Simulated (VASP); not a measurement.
# Li (Im-3m) in VASP: further runs

One crystal, Li, is run at these levels: PBEsol, RPBE, revPBE; tasks: single point.

Everything below comes from runs of VASP 6.6.1. Logs are shortened: lines on timing, memory, paths and dates and some standing lists are left out, and cuts for length are marked.

### Step 1. Starting point

The structure is cubic, space group Im-3m (No. 229). The conventional cell has a = 3.533 Å, b = 3.533 Å, c = 3.533 Å, α = 90.00°, β = 90.00°, γ = 90.00°. Li (site symmetry m-3m) has 8 Li at 3.06 Å as nearest neighbours.

### Step 2. Single point, PBEsol

File INCAR:

```
SYSTEM = Li
PREC = Accurate
ENCUT = 520
EDIFF = 1E-6
ISMEAR = -1
SIGMA = 0.05
LREAL = .FALSE.
LASPH = .TRUE.
NELM = 60
ALGO = Normal
ISIF = 2
LWAVE = .FALSE.
LCHARG = .FALSE.
GGA = PS
NBANDS = 8
```

File KPOINTS:

```
regular mesh
0
G
  11 11 11
  0 0 0
```

File POSCAR:

```
Li
1.0
   -1.7662705373      1.7662705373      1.7662705373
    1.7662705373     -1.7662705373      1.7662705373
    1.7662705373      1.7662705373     -1.7662705373
Li
1
Direct
    0.0000000000      0.0000000000      0.0000000000
```

Potentials or basis: VASP PAW PBE potentials, release 64 (Li_sv).

Launch:

```console
cat potpaw_PBE.64/Li_sv/POTCAR > POTCAR
mpirun -np 1 vasp_std > vasp.out
```

OUTCAR:

```text
SYSTEM = Li
   PREC = Accurate
   ENCUT = 520
   EDIFF = 1E-6
   ISMEAR = -1
   LREAL = .FALSE.
   LASPH = .TRUE.
   NELM = 60
   ISIF = 2
   GGA = PS

 ion  position               nearest neighbor table
   1  0.000  0.000  0.000-

  LATTYP: Found a body centered cubic cell.
 ALAT       =     3.5325410746

  Lattice vectors:

 A1 = (  -1.7662705373,   1.7662705373,   1.7662705373)
 A2 = (   1.7662705373,  -1.7662705373,   1.7662705373)
 A3 = (   1.7662705373,   1.7662705373,  -1.7662705373)

Analysis of symmetry for initial positions (statically):
=====================================================================
 Subroutine PRICEL returns:
 Original cell was already a primitive cell.

 Routine SETGRP: Setting up the symmetry group for a
 body centered cubic supercell.

 Subroutine GETGRP returns: Found 48 space group operations
 (whereof 48 operations were pure point group operations)
 out of a pool of 48 trial point group operations.

The static configuration has the point symmetry O_h .

Analysis of symmetry for dynamics (positions and initial velocities):
=====================================================================
 Subroutine PRICEL returns:
 Original cell was already a primitive cell.

 Routine SETGRP: Setting up the symmetry group for a
 body centered cubic supercell.

 Subroutine GETGRP returns: Found 48 space group operations
 (whereof 48 operations were pure point group operations)
 out of a pool of 48 trial point group operations.

The dynamic configuration has the point symmetry O_h .

 Subroutine INISYM returns: Found 48 space group operations
 (whereof 48 operations are pure point group operations),
 and found     1 'primitive' translations

----------------------------------------------------------------------------------------

                                     Primitive cell

  volume of cell :      22.0410

  direct lattice vectors                    reciprocal lattice vectors
    -1.766270537  1.766270537  1.766270537     0.000000000  0.283082342  0.283082342
     1.766270537 -1.766270537  1.766270537     0.283082342  0.000000000  0.283082342
     1.766270537  1.766270537 -1.766270537     0.283082342  0.283082342  0.000000000

  length of vectors
     3.059270311  3.059270311  3.059270311     0.400338887  0.400338887  0.400338887

  position of ions in fractional coordinates (direct lattice)
     0.000000000  0.000000000  0.000000000

  ion indices of the primitive-cell ions
   primitive index   ion index
                 1           1

----------------------------------------------------------------------------------------

 KPOINTS: regular mesh

Automatic generation of k-mesh.
 Grid dimensions read from file:
 generate k-points for:   11   11   11

 Generating k-lattice:

  Cartesian coordinates                     Fractional coordinates (reciprocal lattice)
     0.000000000  0.025734758  0.025734758     0.090909091  0.000000000  0.000000000
     0.025734758  0.000000000  0.025734758     0.000000000  0.090909091  0.000000000
     0.025734758  0.025734758  0.000000000     0.000000000  0.000000000  0.090909091

  Length of vectors
     0.036394444  0.036394444  0.036394444

  Shift w.r.t. Gamma in fractional coordinates (k-lattice)
     0.000000000  0.000000000  0.000000000

 Subroutine IBZKPT returns following result:
 ===========================================

 Found     56 irreducible k-points:

 Following reciprocal coordinates:
            Coordinates               Weight
  0.000000  0.000000  0.000000      1.000000
  0.090909  0.000000  0.000000     12.000000
  0.181818  0.000000  0.000000     12.000000
  0.272727  0.000000  0.000000     12.000000
  0.363636  0.000000  0.000000     12.000000
  0.454545  0.000000  0.000000     12.000000
[... 16 lines left out ...]
  0.272727  0.181818  0.090909     48.000000
  0.363636  0.181818  0.090909     24.000000
 [... further k-points ...]
   k-points           NKPTS =     56   k-points in BZ     NKDIM =     56   number of bands    NBANDS=      8
   number of dos      NEDOS =    301   number of ions     NIONS =      1
   total plane-waves  NPLWV =  13824
   dimension x,y,z NGX =    24 NGY =   24 NGZ =   24
   dimension x,y,z NGXF=    48 NGYF=   48 NGZF=   48
   ions per type =               1
   NGX,Y,Z   is equivalent  to a cutoff of  13.04, 13.04, 13.04 a.u.
   NGXF,Y,Z  is equivalent  to a cutoff of  26.08, 26.08, 26.08 a.u.
 SYSTEM =  Li
   PREC   = accura    normal or accurate (medium, high low for compatibility)
   ISTART =      0    job   : 0-new  1-cont  2-samecut
   ICHARG =      2    charge: 1-file 2-atom 10-const
   ISPIN  =      1    spin polarized calculation?
   LNONCOLLINEAR =      F non collinear calculations
   LSORBIT =      F    spin-orbit coupling
   LASPH  =      T    aspherical Exc in radial PAW
   ENCUT  =  520.0 eV  38.22 Ry    6.18 a.u.   5.69  5.69  5.69*2*pi/ulx,y,z
   NELM   =     60;   NELMIN=  2; NELMDL= -5     # of ELM steps
   EDIFF  = 0.1E-05   stopping-criterion for ELM
   LREAL  =      F    real-space projection
   EDIFFG = 0.1E-04   stopping-criterion for IOM
   NSW    =      0    number of steps for IOM
   IBRION =     -1    ionic relax: 0-MD 1-quasi-New 2-CG
   NFREE  =      0    steps in history (QN), initial steepest desc. (CG)
   ISIF   =      2    stress and relaxation
   ISYM   =      2    0-nonsym 1-usesym 2-fastsym
   POTIM  = 0.5000    time-step for ionic-motion
   TEBEG  =    0.0;   TEEND  =   0.0 temperature during run
   PSTRESS=    0.0 pullay stress
   NELECT =       3.0000    total number of electrons
   NUPDOWN=      -1.0000    fix difference up-down
   EMIN   =  10.00;   EMAX   =-10.00  energy-range for DOS
   EFERMI =   0.00;   METHOD = LEGACY
   ISMEAR =    -1;   SIGMA  =   0.05  broadening in eV -4-tet -1-fermi 0-gaus
   EFERMI_NEDOS =   21; number of points for ismear=-14 and -15
   IALGO  =     38    algorithm
   IMIX   =      4    mixing-type and parameters
     AMIX     =   0.40;   BMIX     =  1.00
     AMIX_MAG =   1.60;   BMIX_MAG =  1.00
  volume/ion in A,a.u.               =      22.04       148.74
  Fermi-wavevector in a.u.,A,eV,Ry     =   0.842115  1.591366  9.648674  0.709158
  Thomas-Fermi vector in A             =   1.956769
   LORBIT       =      0    0 simple, 1 ext, 2 COOP (PROOUT), +10 PAW based schemes
   GGA     = PS    functional components
   LHFCALC =     F    Hartree Fock is set to
   AEXX    =    0.0000 exact exchange contribution
   IVDW    =     0    specifies the selected vdW correction
   LEPSILON=     F    determine dielectric tensor
   LRPA    =     F    only Hartree local field effects (RPA)
 non-spin polarized calculation
  energy-cutoff  :      520.00
  volume of cell :       22.04
 maximum number of plane-waves:       606
   NGX = 11   NGY = 11   NGZ = 11

 number of electron       2.9999995 magnetization

 Free energy of the ion-electron system (eV)
  ---------------------------------------------------
  ext. energy  EPLUGINS =         0.00000000
  ---------------------------------------------------
  free energy    TOTEN  =        -1.96534271 eV

  energy without entropy =       -1.96162721  energy(sigma->0) =       -1.96348496

 E-fermi :   0.4232     XC(G=0):  -6.8166

 val. band max:        0.3822950653   @ k =  -0.3636   0.4545   0.0909
 cond. band min:       0.4277616810   @ k =   0.4545   0.0000   0.0000
 fundamental gap:      0.0454666157
 Fermi energy:         0.4232091005

 k-point     1 :       0.0000    0.0000    0.0000
  band No.  band energies     occupation
      1     -45.6558      2.00000
      2      -3.0414      2.00000
      3      14.1934      0.00000
      4      14.1934      0.00000
      5      14.1934      0.00000
      6      18.7407      0.00000
      7      18.7407      0.00000
      8      18.7407      0.00000

 k-point     2 :       0.0909    0.0000    0.0000
  band No.  band energies     occupation
      1     -45.6547      2.00000
      2      -2.8899      2.00000
      3      13.1871      0.00000
      4      13.5196      0.00000
      5      13.9421      0.00000
      6      17.1198      0.00000
      7      17.2934      0.00000
      8      18.7696      0.00000

 k-point     3 :       0.1818    0.0000    0.0000
  band No.  band energies     occupation
      1     -45.6515      2.00000
      2      -2.4352      2.00000
      3      10.6742      0.00000
      4      12.3478      0.00000
      5      13.2930      0.00000
      6      15.7436      0.00000
      7      16.3105      0.00000
      8      18.6389      0.00000

 k-point     4 :       0.2727    0.0000    0.0000
  band No.  band energies     occupation
      1     -45.6474      2.00000
      2      -1.6810      2.00000
      3       7.9503      0.00000
      4      11.3251      0.00000
      5      12.5485      0.00000
      6      14.5626      0.00000
      7      16.1884      0.00000
      8      19.2410      0.00000

 k-point     5 :       0.3636    0.0000    0.0000
  band No.  band energies     occupation
      1     -45.6436      2.00000
      2      -0.6569      2.00000
      3       5.5291      0.00000
      4      10.6095      0.00000
      5      11.9621      0.00000
      6      13.7719      0.00000
      7      16.3255      0.00000
      8      20.3231      0.00000
[... 177 lines left out ...]
 k-point    22 :       0.1818    0.1818    0.0909
  band No.  band energies     occupation
      1     -45.6434      2.00000
      2      -0.4702      2.00000
      3       6.6486      0.00000
      4       7.7807      0.00000
      5       9.6300      0.00000
      6      18.3659      0.00000
      7      18.5526      0.00000
      8      21.4096      0.00000

 k-point    23 :       0.2727    0.1818    0.0909
  band No.  band energies     occupation
      1     -45.6412      2.00000
      2       0.6951      0.00865
      3       4.7040      0.00000
      4       7.0002      0.00000
      5       9.2492      0.00000
      6      18.7714      0.00000
      7      19.3272      0.00000
      8      22.2480      0.00000

 k-point    24 :       0.3636    0.1818    0.0909
  band No.  band energies     occupation
      1     -45.6403      2.00000
      2       1.5985      0.00000
      3       3.4867      0.00000
      4       6.7856      0.00000
      5       9.1230      0.00000
      6      18.8206      0.00000
      7      19.7179      0.00000
      8      22.9288      0.00000

 [... further k-points ...]
[... 5 lines left out ...]
  --------------------------------------------------------------------------------------
  -------------------------------------------------------------------------------------
  Total       -0.1510727     -0.1510727     -0.1510727     -0.0000000      0.0000000     -0.0000000
  in kB      -10.9815814    -10.9815814    -10.9815814     -0.0000000      0.0000000     -0.0000000
  external PRESSURE =     -10.9815814 kB  Pullay stress =       0.0000000 kB

 VOLUME and BASIS-vectors are now :
 -----------------------------------------------------------------------------
  energy-cutoff  :      520.00
  volume of cell :       22.04
      direct lattice vectors                 reciprocal lattice vectors
    -1.766270537  1.766270537  1.766270537     0.000000000  0.283082342  0.283082342
     1.766270537 -1.766270537  1.766270537     0.283082342  0.000000000  0.283082342
     1.766270537  1.766270537 -1.766270537     0.283082342  0.283082342  0.000000000

 POSITION                                       TOTAL-FORCE (eV/Angst)
 -----------------------------------------------------------------------------------
      0.00000      0.00000      0.00000         0.000000     -0.000000      0.000000
 -----------------------------------------------------------------------------------
    total drift:                               -0.000000     -0.000000      0.000000

  FREE ENERGIE OF THE ION-ELECTRON SYSTEM (eV)
  ---------------------------------------------------
  free  energy   TOTEN  =        -1.9653427069 eV

  energy  without entropy=       -1.9616272067  energy(sigma->0) =       -1.96348496
```

Run time: 6.3 s. Hardware: 1 thread of AMD EPYC 9R45 (Zen 5), shared host; peak memory 0.09 GiB.

Results:

```yaml
Free_energy: -1.9653 eV
Band_gap_on_the_k_mesh: none (metal or under the smearing width)
```

Levels at points of the mesh, in eV from the Fermi level:
```csv
k point,band 1,band 2,band 3,band 4
"(0.00, 0.00, 0.00)",-46.08,-3.46,13.77,13.77
```

Caveat: the cutoff is under 1.25 times the usual one of these potentials, so pressure, stress and relaxed cells hold a basis-set (Pulay) error; the PAW data sets were made with another functional, which shifts forces and pressure a little.

### Step 3. Single point, RPBE

This run uses another cell than the first one, of 21.04 Å³/atom, 0.954 times its volume.

File INCAR:

```
SYSTEM = Li
ALGO     = Normal         ! electronic algorithm
EDIFF    = 1E-6           ! SCF threshold, eV
ENCUT    = 520            ! plane-wave cutoff, eV
GGA      = RP             ! functional
ISIF     = 2              ! what is computed and relaxed
ISMEAR   = -1             ! smearing method
LASPH    = .TRUE.         ! aspherical terms in the spheres
LCHARG   = .FALSE.        ! write CHGCAR
LREAL    = .FALSE.        ! projectors in reciprocal space
LWAVE    = .FALSE.        ! write WAVECAR
NBANDS   = 8              ! bands
NELM     = 100            ! most SCF steps
PREC     = Accurate       ! precision mode
SIGMA    = 0.05           ! smearing width, eV
```

File KPOINTS:

```
k-points
0
G
  11 11 11
  0 0 0
```

File POSCAR:

```
Li
1.0
   -1.7390589352      1.7390589352      1.7390589352
    1.7390589352     -1.7390589352      1.7390589352
    1.7390589352      1.7390589352     -1.7390589352
Li
1
Direct
    0.0000000000      0.0000000000      0.0000000000
```

Potentials or basis: VASP PAW PBE potentials, release 64 (Li_sv).

Launch:

```console
cat potpaw_PBE.64/Li_sv/POTCAR > POTCAR
mpirun -np 1 vasp_std > vasp.out
```

OUTCAR:

```text
SYSTEM = Li
   EDIFF = 1E-6
   ENCUT = 520
   GGA = RP
   ISIF = 2
   ISMEAR = -1
   LASPH = .TRUE.
   LREAL = .FALSE.
   NELM = 100
   PREC = Accurate

 ion  position               nearest neighbor table
   1  0.000  0.000  0.000-

  LATTYP: Found a body centered cubic cell.
 ALAT       =     3.4781178704

  Lattice vectors:

 A1 = (  -1.7390589352,   1.7390589352,   1.7390589352)
 A2 = (   1.7390589352,  -1.7390589352,   1.7390589352)
 A3 = (   1.7390589352,   1.7390589352,  -1.7390589352)

Analysis of symmetry for initial positions (statically):
[... 433 lines left out ...]
      1     -46.1850      2.00000
      2       1.8058      0.00000
      3       3.7810      0.00000
      4       7.1911      0.00000
      5       9.7091      0.00000
      6      19.6942      0.00000
      7      20.6653      0.00000
      8      23.9377      0.00000

 [... further k-points ...]
[... 5 lines left out ...]
  --------------------------------------------------------------------------------------
  -------------------------------------------------------------------------------------
  Total       -0.0097621     -0.0097621     -0.0097621      0.0000000      0.0000000      0.0000000
  in kB       -0.7434513     -0.7434513     -0.7434513      0.0000000      0.0000000      0.0000000
  external PRESSURE =      -0.7434513 kB  Pullay stress =       0.0000000 kB

 VOLUME and BASIS-vectors are now :
 -----------------------------------------------------------------------------
  energy-cutoff  :      520.00
  volume of cell :       21.04
      direct lattice vectors                 reciprocal lattice vectors
    -1.739058935  1.739058935  1.739058935     0.000000000  0.287511820  0.287511820
     1.739058935 -1.739058935  1.739058935     0.287511820  0.000000000  0.287511820
     1.739058935  1.739058935 -1.739058935     0.287511820  0.287511820  0.000000000

 POSITION                                       TOTAL-FORCE (eV/Angst)
 -----------------------------------------------------------------------------------
      0.00000      0.00000      0.00000         0.000000      0.000000      0.000000
 -----------------------------------------------------------------------------------
    total drift:                               -0.000000      0.000000      0.000000

  FREE ENERGIE OF THE ION-ELECTRON SYSTEM (eV)
  ---------------------------------------------------
  free  energy   TOTEN  =        -1.8166113415 eV

  energy  without entropy=       -1.8129022769  energy(sigma->0) =       -1.81475681
```

stdout:

```text
POSCAR found type information on POSCAR Li
 POSCAR found :  1 types and       1 ions
 scaLAPACK will be used
 -----------------------------------------------------------------------------
|                                                                             |
|                                                                             |
|     You enforced a specific xc type in the INCAR file but a different       |
|     I HOPE YOU KNOW WHAT YOU ARE DOING!                                     |
|                                                                             |
 -----------------------------------------------------------------------------

 LDA part: xc-table for (Slater+PW92), standard interpolation
 POSCAR, INCAR and KPOINTS ok, starting setup
 FFT: planning ... GRIDC
 FFT: planning ... GRID_SOFT
 FFT: planning ... GRID
 WAVECAR not read
 entering main loop
```

It took 6.6 s on 1 thread of AMD EPYC 9R45 (Zen 5), shared host; peak memory 0.09 GiB.

Results:

- Free energy: -1.8166 eV
- Band gap on the k mesh: none (metal or under the smearing width)

Levels at points of the mesh, in eV from the Fermi level:
| k point | band 1 | band 2 | band 3 | band 4 | band 5 |
| --- | --- | --- | --- | --- | --- |
| (0.00, 0.00, 0.00) | -46.81 | -3.54 | 14.44 | 14.44 | 14.44 |

Caveat: the cutoff is under 1.25 times the usual one of these potentials, so pressure, stress and relaxed cells hold a basis-set (Pulay) error; the PAW data sets were made with another functional, which shifts forces and pressure a little.

[end of part 1 of 2]
